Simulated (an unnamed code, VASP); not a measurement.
# CoTe2 (Mattagamite): VASP beside the unnamed code, part 2 of 2

Aim: how closely do two programs agree when they are given the same cell, functional and k mesh? The cell is taken from a series of runs on this material, whose earlier steps may have relaxed, scaled, displaced or heated it; both programs get it as it stands.

VASP 6.6.1 and the unnamed code.

So far: The structure; VASP: zone-centre phonons, PBEsol with D3(BJ).

**3. The unnamed code: zone-centre phonons, PBEsol with D3(BJ)**

Level of this step: the unnamed code beside VASP: Kohn-Sham DFT, plane waves, PBEsol with D3(BJ) (unnamed code).

The unnamed code runs on its default PAW (the set named soft_2) files.

The same cell, functional, mesh and smearing now go to the unnamed code, which takes its cutoff from its data sets.

Input file input.yaml:

```yaml
crystal:
  lattice:
    - [5.1922943237, 0.0, 0.0]
    - [0.0, 6.1195256084, 0.0]
    - [0.0, 0.0, 3.815786125]
  atoms:
    - { symbol: Co, position: [0.0, 0.0, 0.0] }
    - { symbol: Co, position: [0.5, 0.5, 0.5] }
    - { symbol: Te, position: [0.2289989383, 0.3599411585, 0.0] }
    - { symbol: Te, position: [0.2710010617, 0.8599411585, 0.5] }
    - { symbol: Te, position: [0.7710010617, 0.6400588415, 0.0] }
    - { symbol: Te, position: [0.7289989383, 0.1400588415, 0.5] }
kpoints:
  mp_grid: { grid: [6, 6, 8] }
hamiltonian:
  xc: pbesol
  dispersion: d3bj
scf:
  occupations: { method: methfessel_paxton, width: 0.15 }
output:
  eigenvalues: true
phonons:
  method: dfpt
```

The run is started by

```console
> dft run input.yaml --threads 16 --pin off --max-ram 61440MiB --backend cuda --events-out ev --progress --plain --runs-dir out
```

Numbers of over 12 decimals in the logs are rounded to 6 here.

Output:

```text
zone centre: on kpoints.mp_grid the ground state, and the responses unless they are solved on pairs of k-points, stand on 100 of the mesh's 288 k-points, reduced under 2 symmetry operations, with k and −k counted as one. Each operation leaves every solved displacement unchanged or reverses it
Engine: dft, aarch64-unknown-linux-gnu
Pseudopotentials: kind: paw
Pseudopotential: Co, paw, valence charge 17, recommended cutoff 420 eV (normal), Co.paw
Pseudopotential: Te, paw, valence charge 16, recommended cutoff 420 eV (normal), Te.paw
Functional definition: PBEsol
  exchange = pbesol_x
  correlation = pbesol_c
device memory: the entry about to start is reckoned to put 9.0 GiB on a device that reports 182.5 GiB free
GPU FFT provider: cuFFT
GPU libraries: cuBLAS 13.8.1, cuFFT 12.4.0, cuSOLVER 12.3.2
GPU matrix products: emulated (plane waves: as basis.precision tells), large ones in fixed point in workspaces of 1.00 GiB
Crystal: 6 atoms, lattice volume = 121.244 Å³
Basis set: ecut = 420 eV, 2381 PW (Γ), exchange–correlation on 72×96×60 points (8 copies of the dense FFT grid, shifted against one another)
Bands: 59, of which v1, the nominal top of the filled ones, is band 49 counted from 1 (48 counted from 0)
Symmetry: 8 space group operations
k-points: 100 of 288 (irreducible under 2 space group operations, time reversal used)
Non-local potential: Co, projectors of the file, l = 0: 3, l = 1: 2, l = 2: 3, l = 3: 1
Non-local potential: Te, projectors of the file, l = 0: 2, l = 1: 2, l = 2: 2, l = 3: 2
PAW form: soft (Blöchl's): semilocal exchange-correlation on the pseudo side does not see the compensation charge
PAW frozen core: Co, regenerated for the run's functional, and the local potential with it (the file was generated under x = pbe(κ = 0.804, μ = 0.219515), c = pbe(β = 0.066725))
PAW frozen core: Te, regenerated for the run's functional, and the local potential with it (the file was generated under x = pbe(κ = 0.804, μ = 0.219515), c = pbe(β = 0.066725))
PAW one-centre angular grid: Co, 590 points (default); XC on 64 Gauss nodes
PAW one-centre angular grid: Te, 590 points (default); XC on 64 Gauss nodes
Initial density: superposition of atomic densities (neutral atoms: chi_scale 0, normalization atom), corrected by the library's trained network
Initial wavefunctions: pseudopotential atomic-orbital guess
GPU buffer pool allocated for 51840 grid points (all kernels)
GPU transforms: local potential and band sums: pruned to the plane-wave sphere, on 36×45×25
Functional: x = pbesol(κ = 0.804, μ = 0.123457), c = pbesol(β = 0.046)
SCF iter   1: F=—  HF=-37796.345559 eV  |F-HF|=—  |Δ(HF+E_count)|=         —  Δρ=1.23e-2  dr2=8.53e-2  ethr=1.77e-3  ⟨swp⟩=8.4  Hψ=23306  notcnv=0
preconditioner: auto → Kerker (q_TF=auto, 2.633 Å⁻¹)  [metal: Δε(μ)=0.003 eV  Ē_g=8.200 eV  σ=0.150 eV  W_gap=0.02  n_scr=42 (ndim 8)  ℏωp=21.9 eV  f_vac=0.004  D(μ)=6.34/eV (n_scr^D=54)]
SCF iter   2: F=—  HF=-37796.330720 eV  |F-HF|=—  |Δ(HF+E_count)|=   1.48e-2  S|Δr|=    0.00e0  Δρ=4.07e-3  dr2=9.72e-3  ethr=8.71e-5  ⟨swp⟩=2.0  Hψ=7596  notcnv=0
SCF iter   3: F=—  HF=-37796.330212 eV  |F-HF|=—  |Δ(HF+E_count)|=   5.09e-4  S|Δr|=    0.00e0  Δρ=8.61e-4  dr2=5.38e-4  ethr=9.92e-6  ⟨swp⟩=2.1  Hψ=7458  notcnv=0
SCF iter   4: F=—  HF=-37796.330790 eV  |F-HF|=—  |Δ(HF+E_count)|=   5.78e-4  S|Δr|=    0.00e0  Δρ=2.19e-4  dr2=6.50e-5  ethr=5.49e-7  ⟨swp⟩=2.0  Hψ=7448  notcnv=0
SCF iter   5: F=—  HF=-37796.329554 eV  |F-HF|=—  |Δ(HF+E_count)|=   1.24e-3  S|Δr|=    0.00e0  Δρ=1.34e-4  dr2=1.77e-5  ethr=6.63e-8  ⟨swp⟩=2.0  Hψ=7767  notcnv=0
SCF iter   6: F=—  HF=-37796.329543 eV  |F-HF|=—  |Δ(HF+E_count)|=   1.13e-5  S|Δr|=    0.00e0  Δρ=3.67e-5  dr2=1.63e-6  ethr=1.80e-8  ⟨swp⟩=2.0  Hψ=6683  notcnv=0
SCF iter   7: F=—  HF=-37796.330487 eV  |F-HF|=—  |Δ(HF+E_count)|=   9.44e-4  S|Δr|=    0.00e0  Δρ=1.46e-5  dr2=4.08e-7  ethr=1.66e-9  ⟨swp⟩=1.3  Hψ=6174  notcnv=0
SCF iter   8: F=—  HF=-37796.330487 eV  |F-HF|=—  |Δ(HF+E_count)|=   3.45e-8  S|Δr|=    0.00e0  Δρ=3.55e-6  dr2=2.49e-8  ethr=4.16e-10  ⟨swp⟩=2.0  Hψ=7820  notcnv=0
SCF iter   9: F=—  HF=-37796.330487 eV  |F-HF|=—  |Δ(HF+E_count)|=   2.54e-9  S|Δr|=    0.00e0  Δρ=2.26e-6  dr2=6.99e-9  ethr=2.54e-11  ⟨swp⟩=2.1  Hψ=10626  notcnv=0
SCF iter  10: F=—  HF=-37796.330487 eV  |F-HF|=—  |Δ(HF+E_count)|=   2.85e-9  S|Δr|=    0.00e0  Δρ=9.88e-7  dr2=1.07e-9  ethr=7.13e-12  ⟨swp⟩=2.2  Hψ=8414  notcnv=0
SCF iter  11: F=—  HF=-37796.330487 eV  |F-HF|=—  |Δ(HF+E_count)|=  1.16e-10  S|Δr|=    0.00e0  Δρ=2.56e-7  dr2=4.80e-11  ethr=1.09e-12  ⟨swp⟩=2.4  Hψ=10166  notcnv=0
SCF iter  12: F=-37796.330487 eV  HF=-37796.330487 eV  |F-HF|=0.00e0  |Δ(HF+E_count)|=  7.28e-12  S|Δr|=    0.00e0  Δρ=6.07e-8  dr2=2.15e-12  ethr=1.00e-12  ⟨swp⟩=11.7  Hψ=29537  notcnv=0
SCF 1 converged in 12 iterations: F = -37796.330487 eV  dr2 = 2.15e-12
  greatest PAW one-centre occupation: 1.001 electrons in one spin orbital (limit 2), on the Co atom at site 1 (counted from 0), in its partial waves of l = 1
device memory: the entry about to start is reckoned to put 0.1 GiB (of the 0.5 GiB reckoned in all, the device holds 0.4 GiB already) on a device that reports 182.1 GiB free
device memory: the entry about to start is reckoned to put 6.1 GiB on a device that reports 182.1 GiB free
NSCF: frozen V_eff on 80 k-points, pencils in batches of 32, up to order 236
WARN: eigensolver did not converge (k=75): 1 band(s) unlocked after 20 sweeps at ethr=2.56e-12 eV (storage-precision floor; scheduled 1.00e-12 eV) (lowest unlocked band 58, counted from 0; max residual 8.99e-5 eV among the unlocked bands, 8.99e-5 eV over every band; other slots of this pass that fall short are told together in one closing line; warning suppressed until the next SCF loop or pass starts)
device memory: the entry about to start is reckoned to put 6.1 GiB on a device that reports 182.1 GiB free
NSCF: frozen V_eff on 80 k-points
device memory: the entry about to start is reckoned to put 14.6 GiB (of the 14.9 GiB reckoned in all, the device holds 0.3 GiB already) on a device that reports 181.8 GiB free
DFPT response loops at q = (0, 0, 0) (fractional): preconditioner auto → Kerker (q_TF=auto, 2.633 Å⁻¹) (partly filled bands, converged f_vac=0.002); β = 1.00, the filter's whole step (`scf.mixing.beta` (0.50) is not read by the response loops under this deck's `scf.mixing.preconditioner`; to damp them name `kerker` or `kerker_dos`, under which they read `scf.mixing.beta`, and type it under 1.00, their step now; both keys bind the ground state too); Anderson in place of MSR1; while a model of the screening serves, it and β = 1 on shorter waves in the place of filter and β
SCF converged after 12 iterations
Stability not checked: this state was not tested for a lower state beside it, because cold or Methfessel-Paxton smearing, or corrected tetrahedra, fill the levels in a way that the test cannot read (fill_not_monotonic; see scf.lower_state_search)
Free energy (F): -37796.330487 eV
Harris-Foulkes:  -37796.330487 eV  (|F-HF|=0.00e0)
Internal energy: -37796.322173 eV  (E = F + TS)
E sigma→0 (E₀):  -37796.328408 eV
Entropy (-TS):   -0.008313 eV (-1.386 meV/atom)
Fermi energy:    14.744450 eV
--- Per-component energies (eV) ---
  E_band       = -1348.317464
  E_kinetic    = 1646.695000
  E_local      = -11278.393759  (includes V_loc(G=0)·N_el)
  E_nonlocal   = -308.625681
  E_hartree    = 5968.446915
  E_xc         = -815.046045
  E_vxc        = -833.925874  (∫ρ·V_xc dr)
  E_paw        = -21313.233544  (= ΣΔE_a)
  E_vpaw       = -2510.960314  (= ΣTr[D̂ρ^β])
  E_aug_tail   = -0.000639  (compensation charges beyond the density's cutoff)
  E_ewald      = -11695.070662
  E_disp       = -2.969858  (pairwise vdW)
  E_core_change = 1.876099  (= ΣΔE_core)
  E_smearing   = -0.008313  (= −TS)
  E_closure    = -0.000000  (closes the sum)
  Σ components = -37796.330487   (vs F -37796.330487, Δ=0.00e0)
--- Band table (eV; the first three rows and the last of 100) ---
  k-point 0: bands = [... 45 lower, 13.1596, 13.3976, 14.2853, 14.3883, 15.8011, 16.5511, 16.8168, 17.0201, ... 6 higher]
  k-point 1: bands = [... 45 lower, 12.9093, 13.5015, 14.0701, 14.4993, 15.1818, 16.0217, 16.7094, 16.7530, ... 6 higher]
  k-point 2: bands = [... 45 lower, 12.9612, 13.5499, 13.6799, 14.6982, 14.7656, 14.8537, 16.1066, 16.3594, ... 6 higher]
  k-point 99: bands = [... 45 lower, 13.1702, 13.3366, 13.3366, 15.1768, 15.1768, 15.5265, 15.5265, 15.9039, ... 6 higher]
--- Phonons (Γ-DFPT): 6 representative perturbations + reference (Σ response iterations 40) ---
  ASR residual: 2.048e-5 → 0.000e0 eV/Å²; symmetrization residual: 6.955e-10 eV/Å²
  pairwise dispersion correction: d3bj (s6 = 1.0, s8 = 2.9491, a1 = 0.4466, a2_bohr = 6.1742), with the weights of each atom's references fixed at the reference crystal's, and the forces and stress that the weights' published response gives there kept as a pressure on the atom's counted neighbours (hamiltonian.dispersion)
  ASR residual per site (eV/Å²): 6.24e-6 6.24e-6 2.05e-5 2.05e-5 2.05e-5 2.05e-5
  Γ frequencies (cm⁻¹): 0.00 0.00 0.00 94.68 108.32 124.47 124.99 135.26 137.25 158.66 163.93 193.14 205.36 205.53 219.38 232.47 247.78 248.78
  non-analytic LO–TO correction: not included (Born effective charges unavailable; polar crystals: no LO–TO splitting at Γ)
```

Run time: 6.2 s. Hardware: 1 × NVIDIA GB200 with 16 threads of Arm Neoverse V2, shared host; peak memory 4.3 GiB.

**4. Side by side**

Known differences besides the potentials themselves: the data sets hold 98 valence electrons in the unnamed code (on its default PAW (the set named soft_2) files) and 42 in VASP; the cutoff is 420 eV in the unnamed code and 600 eV in VASP; the unnamed code makes its cores anew for this functional, VASP keeps those of its PBE data sets; the unnamed code takes the dispersion share of the force constants at frozen C6 weights, VASP differentiates the full forces; VASP uses finite displacements, the unnamed code perturbation theory. Total energies have different zeros and are not compared.

Both answers:

```csv
quantity,unnamed code,VASP,difference
optical mode 1 (cm⁻¹),94.7,94.5,+0.18 %
optical mode 2 (cm⁻¹),108.3,108.3,+0.04 %
optical mode 3 (cm⁻¹),124.5,124.2,+0.24 %
optical mode 4 (cm⁻¹),125.0,124.5,+0.36 %
optical mode 5 (cm⁻¹),135.3,135.5,-0.15 %
optical mode 6 (cm⁻¹),137.2,138.0,-0.51 %
optical mode 7 (cm⁻¹),158.7,158.6,+0.03 %
optical mode 8 (cm⁻¹),163.9,165.0,-0.63 %
optical mode 9 (cm⁻¹),193.1,193.0,+0.06 %
optical mode 10 (cm⁻¹),205.4,204.9,+0.21 %
optical mode 11 (cm⁻¹),205.5,205.4,+0.06 %
optical mode 12 (cm⁻¹),219.4,219.3,+0.02 %
optical mode 13 (cm⁻¹),232.5,232.3,+0.07 %
optical mode 14 (cm⁻¹),247.8,247.4,+0.15 %
optical mode 15 (cm⁻¹),248.8,248.5,+0.11 %
```

Modes are paired by rising frequency, not by their patterns, so a pair may set unlike modes beside each other; they are those without the splitting of longitudinal modes.

**5. Results**

```json
{
  "r.m.s. difference of the optical zone-centre modes, each program's sorted by frequency (zone-centre phonons, PBEsol with D3(BJ))": "0.40 cm⁻¹",
  "difference in optical mode 8 (zone-centre phonons, PBEsol with D3(BJ))": "-0.6 %"
}
```

**Reading.** The r.m.s. difference of the optical zone-centre modes, each program's sorted by frequency is 0.40 cm⁻¹ (zone-centre phonons, PBEsol with D3(BJ)). The data sets hold unlike numbers of valence electrons (98 in the unnamed code and 42 in VASP), so part of the differences may come from the potentials. Among the rows given in per cent, the largest difference of the zone-centre phonons, PBEsol with D3(BJ) pair is in optical mode 8, -0.6 %. Such differences can come from data sets, numerical settings and the points named under the comparisons, not from the functional's error against experiment.

[Lines on the potential files, build, host, timing and source positions are cut from VASP's logs without a mark.]

[Logs are printed without paths, hosts, clocks, repeated set-up lines and the standing remarks that a program may print on its own settings, such as how far it seeks lower states.]

[Hosts, paths, dates, database ids (printed as entryN), source tags and the programs' standing remarks are cut or masked in the printed files.]

[VASP runs that did not converge can be left out without a line of their own.]
